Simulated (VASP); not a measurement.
# ScPd (Pm-3m) in VASP: a series of runs

ScPd is run at these levels: r2SCAN; tasks: relaxation of the atoms.

Program: VASP 6.6.1. These are calculated values, not measurements. Logs are shortened: lines on timing, memory, paths and dates and some standing lists are left out, and cuts for length are marked.

## Step 1: The cell of the first run

It takes space group Pm-3m (No. 221, cubic). The conventional cell has a = 3.298 Å, b = 3.298 Å, c = 3.298 Å, α = 90.00°, β = 90.00°, γ = 90.00°. Within 3.8 Å of Sc (site symmetry m-3m) lie 8 Pd at 2.86 Å and 6 Sc at 3.30 Å. Within 3.8 Å of Pd (site symmetry m-3m) lie 8 Sc at 2.86 Å and 6 Pd at 3.30 Å.

## Step 2: Relaxation of the atoms, r2SCAN

POSCAR

```
ScPd
1.0
    3.2980030800      0.0000000000      0.0000000000
    0.0000000000      3.2980030800      0.0000000000
    0.0000000000      0.0000000000      3.2980030800
Sc Pd
1 1
Direct
    0.5000000000      0.5000000000      0.5000000000
    0.0000000000      0.0000000000      0.0000000000
```

INCAR.step1

```
SYSTEM = ScPd
PREC = Accurate ; ENCUT = 520
ISMEAR = -1 ; SIGMA = 0.1
LREAL = .False. ; LASPH = .True.
NELM = 80 ; GGA = PE
ALGO = Normal ; EDIFF = 1E-4
LWAVE = .True. ; LCHARG = .False.
```

INCAR.step2

```
SYSTEM = ScPd
PREC = Accurate ; ENCUT = 520
EDIFF = 1E-6 ; ISMEAR = -1
SIGMA = 0.1 ; LREAL = .False.
LASPH = .True. ; NELM = 80
ALGO = Normal ; ISIF = 2
LWAVE = .False. ; LCHARG = .False.
METAGGA = R2SCAN ; LMIXTAU = .True.
IBRION = 2 ; NSW = 50
EDIFFG = -0.01 ; ISTART = 1
```

KPOINTS

```
Automatic mesh
0
Gamma
  10 10 10
  0 0 0
```

Potentials or basis: VASP PAW PBE potentials, release 64 (Sc_sv, Pd).

Started as:

```console
$ cat potpaw_PBE.64/Sc_sv/POTCAR potpaw_PBE.64/Pd/POTCAR > POTCAR
$ cp INCAR.step1 INCAR
$ mpirun -np 1 vasp_std > vasp.out
$ cp INCAR.step2 INCAR
$ mpirun -np 1 vasp_std > vasp.out
```

OUTCAR:

```text
SYSTEM = ScPd
   PREC = Accurate
   ENCUT = 520
   EDIFF = 1E-6
   ISMEAR = -1
   LREAL = .False.
   LASPH = .True.
   NELM = 80
   ISIF = 2
   METAGGA = R2SCAN
   IBRION = 2
   NSW = 50
   EDIFFG = -0.01
   ISTART = 1

 ion  position               nearest neighbor table
   1  0.500  0.500  0.500-   2 2.86   2 2.86   2 2.86   2 2.86   2 2.86   2 2.86   2 2.86   2 2.86

   2  0.000  0.000  0.000-   1 2.86   1 2.86   1 2.86   1 2.86   1 2.86   1 2.86   1 2.86   1 2.86

  LATTYP: Found a simple cubic cell.
 ALAT       =     3.2980030800

  Lattice vectors:

 A1 = (   3.2980030800,   0.0000000000,   0.0000000000)
 A2 = (   0.0000000000,   3.2980030800,   0.0000000000)
 A3 = (   0.0000000000,   0.0000000000,   3.2980030800)

Analysis of symmetry for initial positions (statically):
=====================================================================
 Subroutine PRICEL returns:
 Original cell was already a primitive cell.

 Routine SETGRP: Setting up the symmetry group for a
 simple cubic supercell.

 Subroutine GETGRP returns: Found 48 space group operations
 (whereof 48 operations were pure point group operations)
 out of a pool of 48 trial point group operations.

The static configuration has the point symmetry O_h .

Analysis of symmetry for dynamics (positions and initial velocities):
=====================================================================
 Subroutine PRICEL returns:
 Original cell was already a primitive cell.

 Routine SETGRP: Setting up the symmetry group for a
 simple cubic supercell.

 Subroutine GETGRP returns: Found 48 space group operations
 (whereof 48 operations were pure point group operations)
 out of a pool of 48 trial point group operations.

The dynamic configuration has the point symmetry O_h .

 Subroutine INISYM returns: Found 48 space group operations
 (whereof 48 operations are pure point group operations),
 and found     1 'primitive' translations

----------------------------------------------------------------------------------------

                                     Primitive cell

  volume of cell :      35.8718

  direct lattice vectors                    reciprocal lattice vectors
     3.298003080  0.000000000  0.000000000     0.303213786  0.000000000  0.000000000
     0.000000000  3.298003080  0.000000000     0.000000000  0.303213786  0.000000000
     0.000000000  0.000000000  3.298003080     0.000000000  0.000000000  0.303213786

  length of vectors
     3.298003080  3.298003080  3.298003080     0.303213786  0.303213786  0.303213786

  position of ions in fractional coordinates (direct lattice)
     0.500000000  0.500000000  0.500000000
     0.000000000  0.000000000  0.000000000

  ion indices of the primitive-cell ions
   primitive index   ion index
                 1           1
                 2           2

----------------------------------------------------------------------------------------

 KPOINTS: Automatic mesh

Automatic generation of k-mesh.
 Grid dimensions read from file:
 generate k-points for:   10   10   10

 Generating k-lattice:

  Cartesian coordinates                     Fractional coordinates (reciprocal lattice)
     0.030321379  0.000000000  0.000000000     0.100000000  0.000000000  0.000000000
     0.000000000  0.030321379  0.000000000     0.000000000  0.100000000  0.000000000
     0.000000000  0.000000000  0.030321379     0.000000000  0.000000000  0.100000000

  Length of vectors
     0.030321379  0.030321379  0.030321379

  Shift w.r.t. Gamma in fractional coordinates (k-lattice)
     0.000000000  0.000000000  0.000000000

 Subroutine IBZKPT returns following result:
 ===========================================

 Found     56 irreducible k-points:

 Following reciprocal coordinates:
            Coordinates               Weight
  0.000000  0.000000  0.000000      1.000000
  0.100000  0.000000  0.000000      6.000000
  0.200000  0.000000  0.000000      6.000000
  0.300000  0.000000  0.000000      6.000000
  0.400000  0.000000  0.000000      6.000000
  0.500000  0.000000  0.000000      3.000000
[... 16 lines left out ...]
  0.200000  0.100000  0.100000     24.000000
  0.300000  0.100000  0.100000     24.000000
 [... further k-points ...]
   k-points           NKPTS =     56   k-points in BZ     NKDIM =     56   number of bands    NBANDS=     14
   number of dos      NEDOS =    301   number of ions     NIONS =      2
   total plane-waves  NPLWV =  21952
   dimension x,y,z NGX =    28 NGY =   28 NGZ =   28
   dimension x,y,z NGXF=    56 NGYF=   56 NGZF=   56
   ions per type =               1   1
   NGX,Y,Z   is equivalent  to a cutoff of  14.11, 14.11, 14.11 a.u.
   NGXF,Y,Z  is equivalent  to a cutoff of  28.23, 28.23, 28.23 a.u.
 SYSTEM =  ScPd
   PREC   = accura    normal or accurate (medium, high low for compatibility)
   ISTART =      1    job   : 0-new  1-cont  2-samecut
   ICHARG =      0    charge: 1-file 2-atom 10-const
   ISPIN  =      1    spin polarized calculation?
   LNONCOLLINEAR =      F non collinear calculations
   LSORBIT =      F    spin-orbit coupling
   LASPH  =      T    aspherical Exc in radial PAW
   ENCUT  =  520.0 eV  38.22 Ry    6.18 a.u.   6.13  6.13  6.13*2*pi/ulx,y,z
   NELM   =     80;   NELMIN=  2; NELMDL=  0     # of ELM steps
   EDIFF  = 0.1E-05   stopping-criterion for ELM
   LREAL  =      F    real-space projection
   EDIFFG = -.1E-01   stopping-criterion for IOM
   NSW    =     50    number of steps for IOM
   IBRION =      2    ionic relax: 0-MD 1-quasi-New 2-CG
   NFREE  =      1    steps in history (QN), initial steepest desc. (CG)
   ISIF   =      2    stress and relaxation
   ISYM   =      2    0-nonsym 1-usesym 2-fastsym
   POTIM  = 0.5000    time-step for ionic-motion
   TEBEG  =    0.0;   TEEND  =   0.0 temperature during run
   PSTRESS=    0.0 pullay stress
   NELECT =      21.0000    total number of electrons
   NUPDOWN=      -1.0000    fix difference up-down
   EMIN   =  10.00;   EMAX   =-10.00  energy-range for DOS
   EFERMI =   0.00;   METHOD = LEGACY
   ISMEAR =    -1;   SIGMA  =   0.10  broadening in eV -4-tet -1-fermi 0-gaus
   EFERMI_NEDOS =   21; number of points for ismear=-14 and -15
   IALGO  =     38    algorithm
   IMIX   =      4    mixing-type and parameters
     AMIX     =   0.40;   BMIX     =  1.00
     AMIX_MAG =   1.60;   BMIX_MAG =  1.00
  volume/ion in A,a.u.               =      17.94       121.04
  Fermi-wavevector in a.u.,A,eV,Ry     =   1.369505  2.587989 25.518315  1.875543
  Thomas-Fermi vector in A             =   2.495374
   LORBIT       =      0    0 simple, 1 ext, 2 COOP (PROOUT), +10 PAW based schemes
   METAGGA = R2SCAN    functional components
   LHFCALC =     F    Hartree Fock is set to
   AEXX    =    0.0000 exact exchange contribution
   IVDW    =     0    specifies the selected vdW correction
   LEPSILON=     F    determine dielectric tensor
   LRPA    =     F    only Hartree local field effects (RPA)
 conjugate gradient relaxation of ions
 non-spin polarized calculation
  energy-cutoff  :      520.00
  volume of cell :       35.87
 maximum number of plane-waves:       992
 NGX is ok and might be reduce to    28
   NGX = 13   NGY = 13   NGZ = 13

 number of electron      21.0000002 magnetization

 Free energy of the ion-electron system (eV)
  ---------------------------------------------------
  ext. energy  EPLUGINS =         0.00000000
  ---------------------------------------------------
  free energy    TOTEN  =       -36.17582690 eV

  energy without entropy =      -36.12245493  energy(sigma->0) =      -36.14914091

 E-fermi :   7.3449     XC(G=0): -12.5444

 val. band max:        7.2582164222   @ k =   0.5000   0.4000   0.3000
 cond. band min:       7.3603919784   @ k =   0.4000   0.2000   0.2000
 fundamental gap:      0.1021755562
 Fermi energy:         7.3448648755

 k-point     1 :       0.0000    0.0000    0.0000
  band No.  band energies     occupation
      1     -44.7555      2.00000
      2     -22.3110      2.00000
      3     -22.3110      2.00000
      4     -22.3110      2.00000
      5       0.2212      2.00000
      6       2.4381      2.00000
      7       2.4381      2.00000
      8       4.3168      2.00000
      9       4.3168      2.00000
     10       4.3168      2.00000
     11       8.6544      0.00000
     12       8.6544      0.00000
     13      10.7087      0.00000
     14      10.7087      0.00000

 k-point     2 :       0.1000    0.0000    0.0000
  band No.  band energies     occupation
      1     -44.7537      2.00000
      2     -22.3314      2.00000
      3     -22.3097      2.00000
      4     -22.3097      2.00000
      5       0.3987      2.00000
      6       2.4955      2.00000
      7       2.5337      2.00000
      8       4.2844      2.00000
      9       4.2844      2.00000
     10       4.3410      2.00000
     11       8.5582      0.00001
     12       8.6714      0.00000
     13      10.4216      0.00000
     14      10.4216      0.00000

 k-point     3 :       0.2000    0.0000    0.0000
  band No.  band energies     occupation
      1     -44.7489      2.00000
      2     -22.3846      2.00000
      3     -22.3064      2.00000
      4     -22.3064      2.00000
      5       0.9053      2.00000
      6       2.6545      2.00000
      7       2.8006      2.00000
      8       4.2016      2.00000
      9       4.2016      2.00000
     10       4.4057      2.00000
     11       8.2971      0.00015
     12       8.6218      0.00001
     13       9.8309      0.00000
     14       9.8309      0.00000

 k-point     4 :       0.3000    0.0000    0.0000
  band No.  band energies     occupation
      1     -44.7429      2.00000
      2     -22.4497      2.00000
      3     -22.3024      2.00000
      4     -22.3024      2.00000
      5       1.6390      2.00000
      6       2.8722      2.00000
      7       3.2034      2.00000
      8       4.1029      2.00000
      9       4.1029      2.00000
     10       4.4889      2.00000
     11       7.9529      0.00457
     12       8.1714      0.00051
     13       9.2706      0.00000
     14       9.2706      0.00000

 k-point     5 :       0.4000    0.0000    0.0000
  band No.  band energies     occupation
      1     -44.7381      2.00000
      2     -22.5017      2.00000
      3     -22.2991      2.00000
      4     -22.2991      2.00000
      5       2.3266      2.00000
      6       3.0708      2.00000
      7       3.7616      2.00000
      8       4.0259      2.00000
      9       4.0259      2.00000
     10       4.5590      2.00000
     11       7.1865      1.65953
[... 276 lines left out ...]
 k-point    22 :       0.1000    0.1000    0.1000
  band No.  band energies     occupation
      1     -44.7501      2.00000
      2     -22.3321      2.00000
      3     -22.3266      2.00000
      4     -22.3266      2.00000
      5       0.7407      2.00000
      6       2.6622      2.00000
      7       2.6622      2.00000
      8       4.2014      2.00000
      9       4.2014      2.00000
     10       4.3708      2.00000
     11       8.5793      0.00001
     12       8.5793      0.00001
     13       9.7685      0.00000
     14      10.3766      0.00000

 k-point    23 :       0.2000    0.1000    0.1000
  band No.  band energies     occupation
      1     -44.7454      2.00000
      2     -22.3808      2.00000
      3     -22.3253      2.00000
      4     -22.3233      2.00000
      5       1.2180      2.00000
      6       2.8004      2.00000
      7       2.9267      2.00000
      8       4.1036      2.00000
      9       4.1068      2.00000
     10       4.3695      2.00000
     11       8.4071      0.00005
     12       8.5851      0.00001
     13       9.3838      0.00000
     14       9.7723      0.00000

 k-point    24 :       0.3000    0.1000    0.1000
  band No.  band energies     occupation
      1     -44.7396      2.00000
      2     -22.4444      2.00000
      3     -22.3198      2.00000
      4     -22.3191      2.00000
      5       1.8893      2.00000
      6       2.9889      2.00000
      7       3.2772      2.00000
      8       3.9835      2.00000
      9       4.0719      2.00000
     10       4.3627      2.00000
     11       8.1442      0.00068
     12       8.1765      0.00049
     13       9.2019      0.00000
     14       9.2575      0.00000

 [... further k-points ...]

------------------------ aborting loop because EDIFF is reached ----------------------------------------

  FORCE on cell =-STRESS in cart. coord.  units (eV):
  Direction    XX          YY          ZZ          XY          YZ          ZX
  --------------------------------------------------------------------------------------
  -------------------------------------------------------------------------------------
  Total        0.0739121      0.0739121      0.0739121     -0.0000000      0.0000000     -0.0000000
  in kB        3.3012070      3.3012070      3.3012070     -0.0000000      0.0000000     -0.0000000
  external PRESSURE =       3.3012070 kB  Pullay stress =       0.0000000 kB

 VOLUME and BASIS-vectors are now :
 -----------------------------------------------------------------------------
  energy-cutoff  :      520.00
  volume of cell :       35.87
      direct lattice vectors                 reciprocal lattice vectors
     3.298003080  0.000000000  0.000000000     0.303213786  0.000000000  0.000000000
     0.000000000  3.298003080  0.000000000     0.000000000  0.303213786  0.000000000
     0.000000000  0.000000000  3.298003080     0.000000000  0.000000000  0.303213786

 POSITION                                       TOTAL-FORCE (eV/Angst)
 -----------------------------------------------------------------------------------
      1.64900      1.64900      1.64900         0.000000      0.000000      0.000000
      0.00000      0.00000      0.00000         0.000000      0.000000      0.000000
 -----------------------------------------------------------------------------------
    total drift:                                0.000000      0.000000      0.000000

  FREE ENERGIE OF THE ION-ELECTRON SYSTEM (eV)
  ---------------------------------------------------
  free  energy   TOTEN  =       -36.1758268957 eV

  energy  without entropy=      -36.1224549300  energy(sigma->0) =      -36.14914091

 reached required accuracy - stopping structural energy minimisation
```

It took 60 s on 1 thread of Intel Xeon 6975P-C (Granite Rapids), shared host; peak memory 0.18 GiB.

What came out:

```
Free energy             : -36.1758 eV
Pressure after relaxing : 0.3 GPa
Band gap on the k mesh  : zero (an odd number of electrons rules out a gap without spin polarisation)
```

Final structure:
```
Sc Pd
1.0
     3.29800    0.00000    0.00000
     0.00000    3.29800    0.00000
     0.00000    0.00000    3.29800
Sc Pd
1 1
Direct
  0.50000 0.50000 0.50000
  0.00000 0.00000 0.00000
```

Caveat: the relaxation stopped at its first step, so nothing moved; the PAW data sets were made with another functional, which shifts forces and pressure a little.

## Step 3: Relaxation of the atoms, r2SCAN

This run uses another cell than the first one, of 18.29 Å³/atom.

POSCAR

```
ScPd
1.0
    3.3198448000      0.0000000000      0.0000000000
    0.0000000000      3.3198448000      0.0000000000
    0.0000000000      0.0000000000      3.3198448000
Sc Pd
1 1
Direct
    0.5000000000      0.5000000000      0.5000000000
    0.0000000000      0.0000000000      0.0000000000
```

INCAR.step1

```
ALGO = Normal
EDIFF = 1E-4
ENCUT = 520
GGA = PE
ISMEAR = -1
LASPH = True
LCHARG = False
LREAL = False
LWAVE = True
NELM = 80
PREC = Accurate
SIGMA = 0.1
```

INCAR.step2

```
ALGO = Normal
EDIFF = 1E-7
EDIFFG = -0.01
ENCUT = 520
IBRION = 2
ISIF = 2
ISMEAR = -1
ISTART = 1
LASPH = True
LCHARG = False
LMIXTAU = True
LREAL = False
LWAVE = False
METAGGA = R2SCAN
NELM = 80
NSW = 50
PREC = Accurate
SIGMA = 0.1
```

KPOINTS

```
k-points
0
Gamma
  10 10 10
```

Potentials or basis: VASP PAW PBE potentials, release 64 (Sc_sv, Pd).

Started as:

```console
$ cat potpaw_PBE.64/Sc_sv/POTCAR potpaw_PBE.64/Pd/POTCAR > POTCAR
$ cp INCAR.step1 INCAR
$ mpirun -np 1 vasp_std > vasp.out
$ cp INCAR.step2 INCAR
$ mpirun -np 1 vasp_std > vasp.out
```

It took 57 s on 1 thread of Intel Xeon 6975P-C (Granite Rapids), shared host; peak memory 0.19 GiB.

The run converged. Its results:

* Free energy: -36.1723 eV
* Pressure after relaxing: -2.0 GPa
* Band gap on the k mesh: zero (an odd number of electrons rules out a gap without spin polarisation)

Final structure:
```cif
data_structure
_symmetry_space_group_name_H-M 'P 1'
_symmetry_Int_Tables_number 1
_cell_length_a 3.3198
_cell_length_b 3.3198
_cell_length_c 3.3198
_cell_angle_alpha 90.000
_cell_angle_beta 90.000
_cell_angle_gamma 90.000
_cell_volume 36.59
loop_
_atom_site_label
_atom_site_type_symbol
_atom_site_fract_x
_atom_site_fract_y
_atom_site_fract_z
_atom_site_occupancy
Sc1 Sc 0.50000 0.50000 0.50000 1
Pd1 Pd 0.00000 0.00000 0.00000 1
```

Levels at points of the mesh, in eV from the Fermi level:
```csv
k point,band 7,band 8,band 9,band 10,band 11,band 12,band 13,band 14
"(0.00, 0.00, 0.00)",-4.78,-2.96,-2.96,-2.96,1.29,1.29,3.29,3.29
"(0.50, 0.00, 0.00)",-3.28,-3.28,-3.09,-2.70,-0.84,0.21,1.41,1.41
"(0.50, 0.50, 0.00)",-3.73,-3.73,-2.07,-0.59,0.50,0.50,1.76,3.11
"(0.50, 0.50, 0.50)",-4.14,-2.03,-2.03,-1.14,-1.14,-1.14,3.75,3.75
```

Caveat: the relaxation stopped at its first step, so nothing moved; the PAW data sets were made with another functional, which shifts forces and pressure a little.

The gap in the log of VASP goes by the Fermi energy; the results here count the filled bands.